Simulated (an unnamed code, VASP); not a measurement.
## Cross-check of GaP between VASP and the unnamed code

One calculation is typed for both programs; each brings its own data sets. How far apart do they land? The cell is taken from a series of runs on this material, whose earlier steps may have relaxed, scaled, displaced or heated it; both programs get it as it stands.

Main program and level: unnamed code; plane waves, with VASP 6.6.1 beside it; PBE.

## 1. Starting point

Symmetry: Imm2, No. 44, orthorhombic system. The conventional cell has a = 3.892 Å, b = 4.011 Å, c = 5.438 Å, α = 90.00°, β = 90.00°, γ = 90.00°. Nearest to P lie 4 Ga at 2.39 to 2.41 Å. Nearest to Ga lie 4 P at 2.39 to 2.41 Å. Farther neighbours are not listed.

## 2. The unnamed code: zone-centre phonons, PBE

The unnamed code runs on its PAW soft_1 files.

Second derivatives magnify differences that forces hide, and they need a tight electronic threshold.

input.yaml reads:

```yaml
crystal:
  lattice:
    - [0.0418037802, 2.7940539536, 2.7188740753]
    - [2.7940539536, 0.0418037802, 2.7188740753]
    - [2.8358577338, 2.8358577338, 1.0e-10]
  atoms:
    - { symbol: P, position: [0.7518837942, 0.7518837942, 0.7481162058] }
    - { symbol: Ga, position: [-0.0018837942, -0.0018837942, 0.0018837942] }
kpoints:
  mp_grid: { grid: [12, 12, 12] }
hamiltonian:
  xc: pbe
  pseudopotentials: { kind: paw, paw: { folder: soft_1 } }
scf:
  occupations: { method: fixed }
output:
  eigenvalues: true
phonons:
  method: dfpt
```

On the command line:

```sh
$ dft run input.yaml --threads 4 --pin off --max-ram 10240MiB --backend cpu --events-out ev --progress --plain --runs-dir out
```

Numbers of over 12 decimals in the logs are rounded to 6 here.

What it wrote:

```text
zone centre: on kpoints.mp_grid the ground state, and the responses unless they are solved on pairs of k-points, stand on 476 of the mesh's 1728 k-points, reduced under 2 symmetry operations, with k and −k counted as one. Each operation leaves every solved displacement unchanged or reverses it
Engine: dft, aarch64-unknown-linux-gnu
Pseudopotentials: kind: paw
Pseudopotential: P, paw, valence charge 5, recommended cutoff 420 eV (normal), soft_1/P.paw
Pseudopotential: Ga, paw, valence charge 13, recommended cutoff 420 eV (normal), soft_1/Ga.paw
Functional definition: PBE
  parameter kappa = 0.804
  parameter beta = 0.066725
  exchange = pbe_x(kappa = kappa, mu = beta*pi^2/3)
  correlation = pbe_c(beta = beta)
Crystal: 2 atoms, lattice volume = 42.442 Å³
Basis set: ecut = 420 eV, 857 PW (Γ), exchange–correlation on 54×54×54 points (8 copies of the dense FFT grid, shifted against one another)
Bands: 13, of which v1, the nominal top of the filled ones, is band 9 counted from 1 (8 counted from 0)
Symmetry: 4 space group operations
k-points: 476 of 1728 (irreducible under 2 space group operations, time reversal used)
Non-local potential: P, projectors of the file, l = 0: 2, l = 1: 2, l = 2: 1
Non-local potential: Ga, projectors of the file, l = 0: 2, l = 1: 2, l = 2: 3, l = 3: 1
PAW form: soft (Blöchl's): semilocal exchange-correlation on the pseudo side does not see the compensation charge
PAW one-centre angular grid: P, 110 points (default); XC on 64 Gauss nodes
PAW one-centre angular grid: Ga, 590 points (default); XC on 64 Gauss nodes
Initial density: superposition of atomic densities (chi_scale 0.1, normalization cell, long waves kept (reshape's long-wave potential 0.00 eV rms))
Initial wavefunctions: pseudopotential atomic-orbital guess
Functional: x = pbe(κ = 0.804, μ = 0.219515), c = pbe(β = 0.066725)
SCF iter   1: F=—  HF=-4539.686739 eV  |F-HF|=—  |Δ(HF+E_count)|=         —  Δρ=4.46e-2  dr2=6.72e-1  ethr=3.10e-3  ⟨swp⟩=5.0  Hψ=33207  notcnv=0  defer=927
preconditioner: auto → none  [insulator: Δε(μ)=1.481 eV  Ē_g=15.141 eV  n_scr=14 (ndim 8)  ℏωp=24.2 eV  f_vac=0.000  ε∞_Penn≈3.6]
SCF iter   2: F=—  HF=-4539.557889 eV  |F-HF|=—  |Δ(HF+E_count)|=   1.29e-1  Δρ=2.09e-2  dr2=1.01e-1  ethr=3.10e-3  ⟨swp⟩=2.1  Hψ=11404  notcnv=0  defer=895
SCF iter   3: F=—  HF=-4539.554356 eV  |F-HF|=—  |Δ(HF+E_count)|=   3.53e-3  Δρ=5.66e-3  dr2=1.36e-2  ethr=5.62e-4  ⟨swp⟩=3.0  Hψ=11440  notcnv=0  defer=936
SCF iter   4: F=—  HF=-4539.550791 eV  |F-HF|=—  |Δ(HF+E_count)|=   3.56e-3  Δρ=2.05e-3  dr2=7.27e-4  ethr=7.56e-5  ⟨swp⟩=2.2  Hψ=11515  notcnv=0  defer=946
SCF iter   5: F=—  HF=-4539.550414 eV  |F-HF|=—  |Δ(HF+E_count)|=   3.77e-4  Δρ=4.25e-4  dr2=3.20e-5  ethr=4.04e-6  ⟨swp⟩=2.0  Hψ=11424  notcnv=0  defer=952
SCF iter   6: F=—  HF=-4539.550434 eV  |F-HF|=—  |Δ(HF+E_count)|=   1.95e-5  Δρ=3.96e-5  dr2=3.73e-7  ethr=1.78e-7  ⟨swp⟩=2.6  Hψ=9653  notcnv=0  defer=175
SCF iter   7: F=—  HF=-4539.550434 eV  |F-HF|=—  |Δ(HF+E_count)|=   8.72e-8  Δρ=7.20e-6  dr2=2.01e-8  ethr=2.07e-9  ⟨swp⟩=2.0  Hψ=10472  notcnv=0  defer=7
SCF iter   8: F=—  HF=-4539.550434 eV  |F-HF|=—  |Δ(HF+E_count)|=   2.67e-8  Δρ=1.80e-6  dr2=1.20e-9  ethr=1.12e-10  ⟨swp⟩=2.0  Hψ=8092  notcnv=0  defer=7
SCF iter   9: F=-4539.550434 eV  HF=-4539.550434 eV  |F-HF|=3.64e-12  |Δ(HF+E_count)|=   2.67e-9  Δρ=2.03e-7  dr2=1.08e-11  ethr=1.00e-12  ⟨swp⟩=9.9  Hψ=46207  notcnv=0
SCF 1 converged in 9 iterations: F = -4539.550434 eV  dr2 = 1.08e-11
  greatest PAW one-centre occupation: 0.994 electrons in one spin orbital (limit 2), on the Ga atom at site 1 (counted from 0), in its partial waves of l = 2
DFPT response loops at Γ: preconditioner auto → none (the input reference at scf.mixing.eps_inf says where Resta's filter doesn't serve); β = 0.50; Broyden in place of MSR1
SCF converged after 9 iterations
Free energy (F): -4539.550434 eV
Harris-Foulkes:  -4539.550434 eV  (|F-HF|=3.64e-12)
Internal energy: -4539.550434 eV  (E = F + TS)
E sigma→0 (E₀):  -4539.550434 eV
Fermi energy:    6.574057 eV
--- Per-component energies (eV) ---
  E_band       = -66.989079
  E_kinetic    = 179.359470
  E_local      = -1706.956897  (includes V_loc(G=0)·N_el)
  E_nonlocal   = -60.328427
  E_hartree    = 1026.388928
  E_xc         = -135.654334
  E_vxc        = -116.248773  (∫ρ·V_xc dr)
  E_paw        = -2550.163922  (= ΣΔE_a)
  E_vpaw       = -415.592195  (= ΣTr[D̂ρ^β])
  E_aug_tail   = -0.000211  (compensation charges beyond the density's cutoff)
  E_ewald      = -1292.195040
  E_smearing   = -0.000000  (= −TS)
  E_closure    = 0.000000  (closes the sum)
  Σ components = -4539.550434   (vs F -4539.550434, Δ=0.00e0)
--- Band table (eV; the first three rows and the last of 476) ---
  k-point 0: bands = [... 5 lower, -5.6540, 6.3547, 6.5379, 6.5741, 7.9021, 10.2516, 10.3813, 10.5785]
  k-point 1: bands = [... 5 lower, -5.5711, 5.4879, 6.4215, 6.4339, 8.5087, 10.3937, 10.5470, 10.7262]
  k-point 2: bands = [... 5 lower, -5.3281, 4.0560, 6.1842, 6.2025, 8.7776, 10.7701, 11.0484, 11.3389]
  k-point 475: bands = [... 5 lower, -2.8332, 0.0702, 3.6946, 4.0182, 7.9320, 8.3859, 16.6461, 16.7893]
--- Phonons (Γ-DFPT): 4 representative perturbations + reference, on 476 of 1728 k-points (Σ response iterations 12) ---
  k mesh reduced under 2 symmetry operations, with k and −k counted as one. Each operation leaves every solved displacement unchanged or reverses it
  ASR residual: 1.778e-4 → 0.000e0 eV/Å²; symmetrization residual: 5.920e-7 eV/Å²
  ASR residual per site (eV/Å²): 8.41e-5 1.78e-4
  Γ frequencies (cm⁻¹): 0.00 0.00 0.00 329.60 337.27 344.10
  non-analytic LO–TO correction: not included (Born effective charges unavailable; polar crystals: no LO–TO splitting at Γ)
```

The job ended after 33 s (4 threads of Arm Neoverse V1, shared host; peak memory 0.99 GiB).

The column dr2 measures how far the density is from self-consistency, as an energy; F and HF (Harris–Foulkes) agree once it is small.

(Part 1 of 2 ends here.)

[Lines on the potential files, build, host, timing and source positions are cut from VASP's logs without a mark.]

[Logs are printed without paths, hosts, clocks, repeated set-up lines and the standing remarks that a program may print on its own settings, such as how far it seeks lower states.]

[Hosts, paths, dates, database ids (printed as entryN), source tags and the programs' standing remarks are cut or masked in the printed files.]

[VASP runs that did not converge can be left out without a line of their own.]
